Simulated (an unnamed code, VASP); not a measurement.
**Cross-check of TiAl3 between VASP and the unnamed code**

Aim: how closely do two programs agree when they are given the same cell, functional and k mesh? The structure shown is the end of the unnamed-code relaxation below.

Program: the unnamed code. Level of theory: plane waves, with VASP 6.6.1 beside it; PBEsol. Results are calculated unless marked as measured.

### 1. The structure

It takes space group I4/mmm (No. 139, tetragonal). Conventional cell: a = 3.863 Å, b = 3.863 Å, c = 8.674 Å, α = 90.00°, β = 90.00°, γ = 90.00°. Al has 4 Ti at 2.73 Å and 8 Al at 2.90 Å nearest. Nearest to Al lie 8 Al at 2.73 to 2.90 Å and 4 Ti at 2.90 Å. Nearest to Ti lie 12 Al at 2.73 to 2.90 Å. Farther neighbours are not listed.

Coordinates:

```cif
data_structure
_symmetry_space_group_name_H-M 'I4/mmm'
_symmetry_Int_Tables_number 139
_cell_length_a 3.8634
_cell_length_b 3.8634
_cell_length_c 8.6738
_cell_angle_alpha 90.000
_cell_angle_beta 90.000
_cell_angle_gamma 90.000
_cell_volume 129.46
loop_
_atom_site_label
_atom_site_type_symbol
_atom_site_symmetry_multiplicity
_atom_site_Wyckoff_symbol
_atom_site_fract_x
_atom_site_fract_y
_atom_site_fract_z
_atom_site_occupancy
Al1 Al 2 b 0.50000 0.50000 0.00000 1
Al2 Al 4 d 0.00000 0.50000 0.25000 1
Ti1 Ti 2 a 0.00000 0.00000 0.00000 1
```

### 2. The unnamed code: relaxation, PBEsol

The unnamed code runs on its PAW soft_1 files.

This run makes the geometry at which the two programs are then compared.

The input, input.yaml:

```yaml
crystal:
  lattice:
    - [-1.9320874704, 1.9320874704, 4.3350976177]
    - [1.9320874704, -1.9320874704, 4.3350976177]
    - [1.9320874704, 1.9320874704, -4.3350976177]
  atoms:
    - { symbol: Al, position: [0.5, 0.5, 0.0] }
    - { symbol: Al, position: [0.75, 0.25, 0.5] }
    - { symbol: Al, position: [0.25, 0.75, 0.5] }
    - { symbol: Ti, position: [0.0, 0.0, 0.0] }
kpoints:
  mp_grid: { grid: [16, 16, 16] }
hamiltonian:
  xc: pbesol
  pseudopotentials: { kind: paw, paw: { folder: soft_1 }, xc_functional: pbe }
scf:
  occupations: { method: methfessel_paxton, width: 0.2 }
output:
  forces: true
  stress: true
  eigenvalues: true
relax:
  adjacent_minimum: "off"
  f_tol: 0.001
  max_steps: 60
  cell: { stress_tol: 0.01, fix: [volume] }
```

Command:

```sh
$ dft run input.yaml --threads 4 --pin off --max-ram 16384MiB --backend cpu --events-out ev --progress --plain --runs-dir out
```

Numbers of over 12 decimals in the logs are rounded to 6 here.

The log of the run:

```text
Engine: dft, aarch64-unknown-linux-gnu
Pseudopotentials: kind: paw
Pseudopotential: Al, paw, valence charge 3, recommended cutoff 420 eV (normal), soft_1/Al.paw
Pseudopotential: Ti, paw, valence charge 12, recommended cutoff 420 eV (normal), soft_1/Ti.paw
Functional definition: PBEsol
  exchange = pbesol_x
  correlation = pbesol_c
Crystal: 4 atoms, lattice volume = 64.731 Å³
Basis set: ecut = 420 eV, 1299 PW (Γ), exchange–correlation on 72×72×72 points (8 copies of the dense FFT grid, shifted against one another)
Bands: 15, of which v1, the nominal top of the filled ones, is band 11 counted from 1 (10 counted from 0)
Symmetry: 16 space group operations
Space group: I4/mmm (ITA 139), of the structure as read, at distance tolerance 4.0e-5 Å
k-points: 349 of 4096
Non-local potential: Al, projectors of the file, l = 0: 2, l = 1: 2, l = 2: 1
Non-local potential: Ti, projectors of the file, l = 0: 3, l = 1: 2, l = 2: 3, l = 3: 1
PAW form: soft (Blöchl's): semilocal exchange-correlation on the pseudo side does not see the compensation charge
PAW frozen core: Al, regenerated for the run's functional, and the local potential with it (the file was generated under x = pbe(κ = 0.804, μ = 0.219515), c = pbe(β = 0.066725))
PAW frozen core: Ti, regenerated for the run's functional, and the local potential with it (the file was generated under x = pbe(κ = 0.804, μ = 0.219515), c = pbe(β = 0.066725))
PAW one-centre angular grid: Al, 110 points (default); XC on 64 Gauss nodes
PAW one-centre angular grid: Ti, 590 points (default); XC on 64 Gauss nodes
Initial density: superposition of atomic densities (chi_scale 0.1, normalization cell, long waves kept (reshape's long-wave potential 0.00 eV rms))
Initial wavefunctions: pseudopotential atomic-orbital guess
Functional: x = pbesol(κ = 0.804, μ = 0.123457), c = pbesol(β = 0.046)
SCF iter   1: F=—  HF=-4049.468614 eV  |F-HF|=—  |Δ(HF+E_count)|=         —  Δρ=3.00e-2  dr2=6.68e-1  ethr=3.10e-3  ⟨swp⟩=5.1  Hψ=26486  notcnv=0
preconditioner: auto → Kerker (q_TF=auto, 2.262 Å⁻¹)  [metal: Δε(μ)=0.005 eV  Ē_g=5.446 eV  σ=0.200 eV  W_gap=0.02  n_scr=10 (ndim 8)  ℏωp=16.6 eV  f_vac=0.000  D(μ)=1.67/eV (n_scr^D=10)]
SCF iter   2: F=—  HF=-4049.279702 eV  |F-HF|=—  |Δ(HF+E_count)|=   1.89e-1  S|Δr|=    0.00e0  Δρ=1.85e-2  dr2=2.90e-1  ethr=3.10e-3  ⟨swp⟩=2.0  Hψ=9378  notcnv=0
SCF iter   3: F=—  HF=-4049.133075 eV  |F-HF|=—  |Δ(HF+E_count)|=   1.47e-1  S|Δr|=    0.00e0  Δρ=2.23e-3  dr2=3.69e-3  ethr=1.38e-3  ⟨swp⟩=2.7  Hψ=8746  notcnv=0
SCF iter   4: F=—  HF=-4049.131366 eV  |F-HF|=—  |Δ(HF+E_count)|=   1.71e-3  S|Δr|=    0.00e0  Δρ=4.99e-4  dr2=1.28e-4  ethr=1.76e-5  ⟨swp⟩=2.8  Hψ=8266  notcnv=0
SCF iter   5: F=—  HF=-4049.131326 eV  |F-HF|=—  |Δ(HF+E_count)|=   3.96e-5  S|Δr|=    0.00e0  Δρ=7.68e-5  dr2=5.89e-6  ethr=6.10e-7  ⟨swp⟩=2.0  Hψ=7492  notcnv=0
SCF iter   6: F=—  HF=-4049.131327 eV  |F-HF|=—  |Δ(HF+E_count)|=   4.49e-7  S|Δr|=    0.00e0  Δρ=1.51e-5  dr2=1.38e-7  ethr=2.81e-8  ⟨swp⟩=2.1  Hψ=6326  notcnv=0
SCF iter   7: F=-4049.131327 eV  HF=-4049.131327 eV  |F-HF|=2.76e-9  |Δ(HF+E_count)|=   2.39e-8  S|Δr|=    0.00e0  Δρ=2.87e-6  dr2=4.63e-9  ethr=4.76e-10  ⟨swp⟩=3.7  Hψ=16361  notcnv=0
the search or the solves at the SCF's close seem to have found levels that the self-consistency loop had missed (the run counts 3). By its estimate they hold under 1e-12 electrons; where the run keeps them, the occupations were computed again with them
SCF 1 converged in 7 iterations: F = -4049.131327 eV  dr2 = 4.63e-9
  greatest PAW one-centre occupation: 0.998 electrons in one spin orbital (limit 2), on the Ti atom at site 3 (counted from 0), in its partial waves of l = 0
relax step   1: F+E_penalty+E_count = -4049.13132653 eV  Δ(F+E_penalty+E_count) = +0.000e0 eV  max|allowed force component| = 5.204e-18 eV/Å  Δτ_max = 0.0000 Å  P = -4.041 GPa  Ω = 64.731 Å³  fix = [volume]  reactions: volume -4.041 GPa  (7 SCF iters, dr2 threshold 1.00e-7 eV, accepted)
[...]
relax step   2: F+E_penalty+E_count = -4049.13133235 eV  Δ(F+E_penalty+E_count) = -5.824e-6 eV  max|allowed force component| = 3.903e-18 eV/Å  Δτ_max = 0.0000 Å  P = -4.038 GPa  Ω = 64.731 Å³  energy of the carried Pulay correction = -4.382e-7 eV  fix = [volume]  reactions: volume -4.038 GPa  (4 SCF iters, dr2 threshold 1.26e-8 eV, accepted)
[...]
relax step   3: F+E_penalty+E_count = -4049.13133514 eV  Δ(F+E_penalty+E_count) = -2.787e-6 eV  max|allowed force component| = 1.561e-17 eV/Å  Δτ_max = 0.0000 Å  P = -4.039 GPa  Ω = 64.731 Å³  energy of the carried Pulay correction = -2.839e-7 eV  fix = [volume]  reactions: volume -4.039 GPa  (4 SCF iters, dr2 threshold 3.73e-9 eV, accepted)
[...]
relax step   4: F+E_penalty+E_count = -4049.13133540 eV  Δ(F+E_penalty+E_count) = -2.574e-7 eV  max|allowed force component| = 1.041e-17 eV/Å  Δτ_max = 0.0000 Å  P = -4.039 GPa  Ω = 64.731 Å³  fix = [volume]  reactions: volume -4.039 GPa  stress off target by 9.70e-5 GPa on what of the cell is left free  SCF on the basis re-selected at this cell (its energy is not comparable with the rows above)  (4 SCF iters)
basis re-selected at this cell: Δ(F+E_penalty+E_count) = -2.574e-7 eV, ΔP = -0.000 GPa vs the last step (what re-selecting the basis moved, of the pressure what is left beyond the Pulay correction that the steps carried, after the strain that the cell walked since its last selection, with what the two solves' SCF thresholds leave and, on support functions, any second-order correction that the steps lacked; it is no m [...]
SCF converged after 4 iterations
Stability not checked: this state was not tested for a lower state beside it, because cold or Methfessel-Paxton smearing, or corrected tetrahedra, fill the levels in a way that the test cannot read (fill_not_monotonic; see scf.lower_state_search)
Free energy (F): -4049.131335 eV
Harris-Foulkes:  -4049.131335 eV  (|F-HF|=9.09e-13)
Internal energy: -4049.132589 eV  (E = F + TS)
E sigma→0 (E₀):  -4049.131649 eV
Entropy (-TS):   0.001254 eV (0.313 meV/atom)
Fermi energy:    9.200268 eV
Step filling:    the computed levels leave a gap of 0.0056 eV = 0.0 smearing widths at the electron count; against every level under it full and every level over it empty, smearing changes F+E_penalty+E_count by +0.247 meV and its σ→0 estimate by -0.066 meV
--- Per-component energies (eV) ---
  E_band       = -159.222590
  E_kinetic    = 348.731819
  E_local      = -1263.686577  (includes V_loc(G=0)·N_el)
  E_nonlocal   = 93.294433
  E_hartree    = 539.898866
  E_xc         = -227.872148
  E_vxc        = -233.541545  (∫ρ·V_xc dr)
  E_paw        = -2387.742188  (= ΣΔE_a)
  E_vpaw       = -183.818362  (= ΣTr[D̂ρ^β])
  E_aug_tail   = -0.000087  (compensation charges beyond the density's cutoff)
  E_ewald      = -1151.953510
  E_core_change = 0.196802  (= ΣΔE_core)
  E_smearing   = 0.001254  (= −TS)
  E_closure    = -0.000000  (closes the sum)
  Σ components = -4049.131335   (vs F -4049.131335, Δ=0.00e0)
--- Forces (eV/Å), atoms counted from 1 ---
  atom   1  Al     0.00000000    -0.00000000     0.00000000
  atom   2  Al     0.00000000     0.00000000     0.00000000
  atom   3  Al    -0.00000000    -0.00000000    -0.00000000
  atom   4  Ti    -0.00000000    -0.00000000     0.00000000
  max |Σ_I F_I| component: 8.67e-18 eV/Å
--- Stress (GPa, compression-positive) ---
       -4.039048       0.000000       0.000000
        0.000000      -4.039048      -0.000000
        0.000000      -0.000000      -4.038902
  P = ⅓ Tr σ = -4.0390 GPa (-40.390 kbar)
--- Band table (eV; the first three rows and the last of 349) ---
  k-point 0: bands = [... 7 lower, 7.8464, 8.0161, 8.0161, 10.0190, 10.8985, 10.8985, 11.4238, 11.4754]
  k-point 1: bands = [... 7 lower, 7.7554, 7.7563, 8.0050, 9.6451, 10.9839, 11.0139, 11.2664, 11.7184]
  k-point 2: bands = [... 7 lower, 7.1809, 7.5346, 7.9800, 8.8967, 11.0817, 11.1574, 11.1644, 12.0720]
  k-point 348: bands = [... 7 lower, 8.2963, 8.2963, 8.9712, 9.8938, 9.8938, 10.1295, 12.2009, 13.7006]
--- Relaxed structure (3 steps of the walk, 3 accepted, 1 SCFs on fresh bases) ---
  F+E_penalty+E_count = -4049.13133540 eV   max|allowed force component| = 1.041e-17 eV/Å   (the final SCF, on the basis selected at the relaxed cell)
  cell:  # Å, volume = 64.7310 Å³
    - [-1.931688, 1.931688, 4.336891]
    - [1.931688, -1.931688, 4.336891]
    - [1.931688, 1.931688, -4.336891]
  atoms:
    - { symbol: Al, position: [0.5, 0.5, 0] }
    - { symbol: Al, position: [0.75, 0.25, 0.500000] }
    - { symbol: Al, position: [0.25, 0.75, 0.500000] }
    - { symbol: Ti, position: [0, 0, 0] }
```

Elapsed: 20 s, on 4 threads of Arm Neoverse V1, shared host; peak memory 0.63 GiB.

### 3. VASP: single point, PBEsol, pair 1

The same cell, functional, mesh and smearing now go to VASP, with its own data sets.

Lines of VASP's logs that name or quote its potential files are left out.

The input, INCAR:

```
SYSTEM = TiAl3
PREC = Accurate
ENCUT = 500
EDIFF = 1E-06
NELM = 120
ISMEAR = 1
SIGMA = 0.2
LREAL = .FALSE.
ALGO = Normal
GGA = PS
NBANDS = 16
LASPH = .TRUE.
LORBIT = 11
LWAVE = .FALSE.
LCHARG = .FALSE.
ISIF = 2
GGA_COMPAT = .FALSE.
KPAR = 2
```

The input, POSCAR:

```
TiAl3
1.0
   -1.9316880091      1.9316880091      4.3368907468
    1.9316880091     -1.9316880091      4.3368907468
    1.9316880091      1.9316880091     -4.3368907468
Al Ti
3 1
Direct
    0.5000000000      0.5000000000      0.0000000000
    0.7500000000      0.2500000000      0.5000000000
    0.2500000000      0.7500000000      0.5000000000
    0.0000000000      0.0000000000      0.0000000000
```

The input, KPOINTS:

```
Automatic mesh
0
Gamma
16 16 16
0 0 0
```

Potentials, in the order of the species: Al and Ti_sv (PBE family, release 64).

Command:

```sh
$ mpirun -np 2 vasp_std
```

The log of the run:

```text
[banner, memory and clock lines left out]
running    2 mpi-ranks, on    1 nodes
 distrk:  each k-point on    1 cores,    2 groups
 distr:  one band on    1 cores,    1 groups

 POSCAR found type information on POSCAR AlTi
 POSCAR found :  2 types and       4 ions
|                                                                             |
|               ----> ADVICE to this user running VASP <----                  |
|                                                                             |
|     You enforced a specific xc type in the INCAR file but a different       |
|     [... a line on the potential file left out ...]
|     I HOPE YOU KNOW WHAT YOU ARE DOING!                                     |
|                                                                             |

 LDA part: xc-table for (Slater+PW92), standard interpolation
 POSCAR, INCAR and KPOINTS ok, starting setup
 FFT: planning ... GRIDC
 FFT: planning ... GRID_SOFT
 FFT: planning ... GRID
 WAVECAR not read
 entering main loop
       N       E                     dE             d eps       ncg     rms          rms(c)
DAV:   1     0.111819944949E+03    0.11182E+03   -0.91367E+03 11168   0.117E+03
DAV:   2    -0.162009965303E+02   -0.12802E+03   -0.12608E+03 11520   0.302E+02
DAV:   3    -0.241940188228E+02   -0.79930E+01   -0.78213E+01 19120   0.677E+01
DAV:   4    -0.243627143565E+02   -0.16870E+00   -0.16858E+00 12744   0.988E+00
DAV:   5    -0.243692570225E+02   -0.65427E-02   -0.65424E-02 18552   0.184E+00    0.110E+01
DAV:   6    -0.230744849050E+02    0.12948E+01   -0.30450E+01 16848   0.398E+01    0.710E+00
DAV:   7    -0.222908494293E+02    0.78364E+00   -0.10187E+01 14776   0.227E+01    0.301E+00
DAV:   8    -0.222546530463E+02    0.36196E-01   -0.16243E+00 14384   0.982E+00    0.185E+00
DAV:   9    -0.221978222899E+02    0.56831E-01   -0.50437E-01 15320   0.533E+00    0.233E-01
DAV:  10    -0.221996661097E+02   -0.18438E-02   -0.10652E-02 13880   0.760E-01    0.310E-01
DAV:  11    -0.221976446208E+02    0.20215E-02   -0.10392E-02 16384   0.670E-01    0.515E-02
DAV:  12    -0.221976342249E+02    0.10396E-04   -0.27084E-04 14792   0.122E-01    0.334E-02
DAV:  13    -0.221976346120E+02   -0.38712E-06   -0.44114E-06 13144   0.166E-02
   1 F= -.22197635E+02 E0= -.22198053E+02  d E =0.125449E-02
```

(Part 1 of 2 ends here.)

[Lines on the potential files, build, host, timing and source positions are cut from VASP's logs without a mark.]

[Logs are printed without paths, hosts, clocks, repeated set-up lines and the standing remarks that a program may print on its own settings, such as how far it seeks lower states.]

[Hosts, paths, dates, database ids (printed as entryN), source tags and the programs' standing remarks are cut or masked in the printed files.]

[VASP runs that did not converge can be left out without a line of their own.]
